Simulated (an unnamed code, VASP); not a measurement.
# Cross-check of BN between VASP and the unnamed code, part 2 of 2

Wanted: the spread between two codes on one cell, functional and k mesh. The cell is taken from a series of runs on this material, whose earlier steps may have relaxed, scaled, displaced or heated it; both programs get it as it stands.

VASP 6.6.1 and the unnamed code.

So far: The structure; VASP: zone-centre phonons, LDA.

### 3. The unnamed code: zone-centre phonons, LDA

Level of this step: the unnamed code beside VASP: Kohn-Sham DFT, plane waves, LDA (unnamed code).

The unnamed code runs on its PAW soft_1 files.

The same cell, functional (in two slightly different forms) and mesh now go to the unnamed code.

Contents of input.yaml:

```yaml
crystal:
  lattice:
    - [1.2519659191, 0.7228228604, 3.2137121714]
    - [-1.2519659191, 0.7228228604, 3.2137121714]
    - [0.0, -1.4456457208, 3.2137121714]
  atoms:
    - { symbol: B, position: [0.999779869, 0.999779869, 0.999779869] }
    - { symbol: "N", position: [0.332653131, 0.332653131, 0.332653131] }
kpoints:
  mp_grid: { grid: [6, 6, 6] }
hamiltonian:
  xc: lda
  pseudopotentials: { kind: paw, paw: { folder: soft_1 }, xc_functional: pbe }
scf:
  occupations: { method: fixed }
output:
  eigenvalues: true
basis:
  ecutwfc: 260.0
phonons:
  method: dfpt
```

Started as:

```sh
$ dft run input.yaml --threads 4 --pin off --max-ram 7168MiB --backend cpu --events-out ev --progress --plain --runs-dir out
```

Numbers of over 12 decimals in the logs are rounded to 6 here.

The program printed:

```text
Warning: basis.ecutwfc = 260 eV is below the records' recommended 420 eV, and the density's cutoff is lower with it unless basis.ecutrho_ratio is high enough to keep the records' density cutoff: compare with a run at a higher cutoff
Engine: dft, aarch64-unknown-linux-gnu
Pseudopotentials: kind: paw
Pseudopotential: B, paw, valence charge 3, recommended cutoff 420 eV (normal), soft_1/B.paw
Pseudopotential: N, paw, valence charge 5, recommended cutoff 420 eV (normal), soft_1/N.paw
Functional definition: SPW92
  exchange = slater_x
  correlation = pw_c
Crystal: 2 atoms, lattice volume = 17.449 Å³
Basis set: ecut = 260 eV, 171 PW (Γ), exchange–correlation on 40×40×40 points (8 copies of the dense FFT grid, shifted against one another)
Bands: 8, of which v1, the nominal top of the filled ones, is band 4 counted from 1 (3 counted from 0)
Symmetry: 6 space group operations
k-points: 68 of 216 (irreducible under 2 space group operations, time reversal used)
Non-local potential: B, projectors of the file, l = 0: 2, l = 1: 2, l = 2: 1
Non-local potential: N, projectors of the file, l = 0: 2, l = 1: 2, l = 2: 1
PAW form: soft (Blöchl's): semilocal exchange-correlation on the pseudo side does not see the compensation charge
PAW frozen core: B, regenerated for the run's functional, and the local potential with it (the file was generated under x = pbe(κ = 0.804, μ = 0.219515), c = pbe(β = 0.066725))
PAW frozen core: N, regenerated for the run's functional, and the local potential with it (the file was generated under x = pbe(κ = 0.804, μ = 0.219515), c = pbe(β = 0.066725))
PAW one-centre angular grid: B, 110 points (default); XC on 64 Gauss nodes
PAW one-centre angular grid: N, 110 points (default); XC on 64 Gauss nodes
Initial density: superposition of atomic densities (chi_scale 0.1, normalization cell, long waves kept (reshape's long-wave potential 0.01 eV rms))
Initial wavefunctions: pseudopotential atomic-orbital guess
Functional: x = slater, c = lda
SCF iter   1: F=—  HF=-526.733651 eV  |F-HF|=—  |Δ(HF+E_count)|=         —  Δρ=1.38e-1  dr2=3.18e0  ethr=3.10e-3  ⟨swp⟩=4.0  Hψ=3165  notcnv=0  defer=102
preconditioner: auto → none  [insulator: Δε(μ)=5.331 eV  Ē_g=19.698 eV  n_scr=2 (ndim 8)  ℏωp=25.1 eV  f_vac=0.000  ε∞_Penn≈2.6]
SCF iter   2: F=—  HF=-525.637381 eV  |F-HF|=—  |Δ(HF+E_count)|=    1.10e0  Δρ=6.59e-2  dr2=3.86e-1  ethr=3.10e-3  ⟨swp⟩=2.0  Hψ=1578  notcnv=0  defer=62
SCF iter   3: F=—  HF=-525.518810 eV  |F-HF|=—  |Δ(HF+E_count)|=   1.19e-1  Δρ=2.22e-2  dr2=4.82e-2  ethr=3.10e-3  ⟨swp⟩=2.3  Hψ=1116  notcnv=0  defer=127
SCF iter   4: F=—  HF=-525.505904 eV  |F-HF|=—  |Δ(HF+E_count)|=   1.29e-2  Δρ=8.76e-3  dr2=7.46e-3  ethr=6.03e-4  ⟨swp⟩=1.0  Hψ=817  notcnv=0  defer=71
SCF iter   5: F=—  HF=-525.503674 eV  |F-HF|=—  |Δ(HF+E_count)|=   2.23e-3  Δρ=1.54e-3  dr2=2.28e-4  ethr=9.32e-5  ⟨swp⟩=3.0  Hψ=913  notcnv=0  defer=132
SCF iter   6: F=—  HF=-525.503613 eV  |F-HF|=—  |Δ(HF+E_count)|=   6.08e-5  Δρ=1.68e-4  dr2=2.70e-6  ethr=2.85e-6  ⟨swp⟩=2.0  Hψ=746  notcnv=0  defer=75
SCF iter   7: F=—  HF=-525.503613 eV  |F-HF|=—  |Δ(HF+E_count)|=   5.68e-7  Δρ=6.76e-6  dr2=5.08e-9  ethr=3.37e-8  ⟨swp⟩=2.2  Hψ=781  notcnv=0
SCF iter   8: F=—  HF=-525.503613 eV  |F-HF|=—  |Δ(HF+E_count)|=   7.83e-7  Δρ=7.13e-7  dr2=1.11e-10  ethr=6.35e-11  ⟨swp⟩=2.4  Hψ=800  notcnv=0
SCF iter   9: F=-525.503613 eV  HF=-525.503613 eV  |F-HF|=3.41e-13  |Δ(HF+E_count)|=  4.85e-11  Δρ=6.46e-8  dr2=3.85e-13  ethr=1.25e-12  ⟨swp⟩=6.5  Hψ=2652  notcnv=0
SCF 1 converged in 9 iterations: F = -525.503613 eV  dr2 = 3.85e-13
  greatest PAW one-centre occupation: 0.790 electrons in one spin orbital (limit 2), on the N atom at site 1 (counted from 0), in its partial waves of l = 0
DFPT response loops at Γ: preconditioner auto → none (the input reference at scf.mixing.eps_inf says where Resta's filter doesn't serve); β = 0.50; Broyden in place of MSR1
SCF converged after 9 iterations
Free energy (F): -525.503613 eV
Harris-Foulkes:  -525.503613 eV  (|F-HF|=3.41e-13)
Internal energy: -525.503613 eV  (E = F + TS)
E sigma→0 (E₀):  -525.503613 eV
Fermi energy:    4.810202 eV
--- Per-component energies (eV) ---
  E_band       = -18.135646
  E_kinetic    = 183.138097
  E_local      = -312.707339  (includes V_loc(G=0)·N_el)
  E_nonlocal   = 42.407646
  E_hartree    = 103.475939
  E_xc         = -91.725583
  E_vxc        = -113.790343  (∫ρ·V_xc dr)
  E_paw        = -190.844180  (= ΣΔE_a)
  E_vpaw       = -24.144998  (= ΣTr[D̂ρ^β])
  E_aug_tail   = 0.009419  (compensation charges beyond the density's cutoff)
  E_ewald      = -259.383490
  E_core_change = 0.125878  (= ΣΔE_core)
  E_smearing   = -0.000000  (= −TS)
  E_closure    = 0.000000  (closes the sum)
  Σ components = -525.503613   (vs F -525.503613, Δ=0.00e0)
--- Band table (eV; the first three rows and the last of 68) ---
  k-point 0: bands = ["-12.9194", "0.8747", "3.5303", "3.5303", "9.9412", "16.4323", "16.4323", "17.8737"]
  k-point 1: bands = ["-12.3670", "1.3887", "1.5728", "2.6001", "10.9849", "16.0159", "16.3249", "18.6259"]
  k-point 2: bands = ["-10.8857", "-2.0431", "1.2651", "2.9885", "12.0128", "13.8071", "16.3778", "22.0975"]
  k-point 67: bands = ["-12.5259", "-1.6020", "3.5041", "3.5041", "15.3166", "16.3430", "16.3430", "17.2433"]
--- Phonons (Γ-DFPT): 4 representative perturbations + reference, on 68 of 216 k-points (Σ response iterations 12) ---
  k mesh reduced under 2 symmetry operations, with k and −k counted as one. Each operation leaves every solved perturbation unchanged. A smaller set is not used because it would not reduce the number of displacements times k-points to solve
  ASR residual: 1.779e-5 → 0.000e0 eV/Å²; symmetrization residual: 4.317e-7 eV/Å²
  ASR residual per site (eV/Å²): 8.00e-6 1.78e-5
  Γ frequencies (cm⁻¹): 0.00 0.00 0.00 735.93 1361.70 1361.70
  non-analytic LO–TO correction: not included (Born effective charges unavailable; polar crystals: no LO–TO splitting at Γ)
```

Wall time 0.83 s (4 threads of Arm Neoverse V2, shared host); peak memory 0.28 GiB.

Reading the cycles: dr2 is the Hartree energy of the density residual (eV), the measure of convergence; HF is the Harris–Foulkes estimate of the energy, which meets the free energy F at convergence.

### 4. Comparison

Known differences besides the potentials themselves: the two LDA forms differ slightly; fixed occupations in the unnamed code, narrow Gaussian smearing in VASP; the cutoff is 260 eV in the unnamed code and 600 eV in VASP; VASP's log shows a relativistic correction to its local exchange, the unnamed code's none; the unnamed code's log warns that its cutoff lies below the recommended one. Total energies have different zeros and are not compared.

Compared:

```tsv
quantity	unnamed code	VASP	difference
optical mode 1 (cm⁻¹)	735.9	760.4	-3.22 %
optical mode 2 to 3 (cm⁻¹)	1361.7	1349.8	+0.88 %
```

Modes are paired by rising frequency, not by their patterns, so a pair may set unlike modes beside each other; they are those without the splitting of longitudinal modes.

### 5. Summary of results

| Quantity | Value |
| --- | --- |
| r.m.s. difference of the optical zone-centre modes, each program's sorted by frequency (zone-centre phonons, LDA) | 17 cm⁻¹ |
| difference in optical mode 1 (zone-centre phonons, LDA) | -3.2 % |

**Reading.** The r.m.s. difference of the optical zone-centre modes, each program's sorted by frequency is 17 cm⁻¹ (zone-centre phonons, LDA). Among the rows given in per cent, the largest difference of the zone-centre phonons, LDA pair is in optical mode 1, -3.2 %. 1 further pair of this series is not shown here. Such differences can come from data sets, numerical settings and the points named under the comparisons, not from the functional's error against experiment.

[Lines on the potential files, build, host, timing and source positions are cut from VASP's logs without a mark.]

[Logs are printed without paths, hosts, clocks, repeated set-up lines and the standing remarks that a program may print on its own settings, such as how far it seeks lower states.]

[Hosts, paths, dates, database ids (printed as entryN), source tags and the programs' standing remarks are cut or masked in the printed files.]

[VASP runs that did not converge can be left out without a line of their own.]
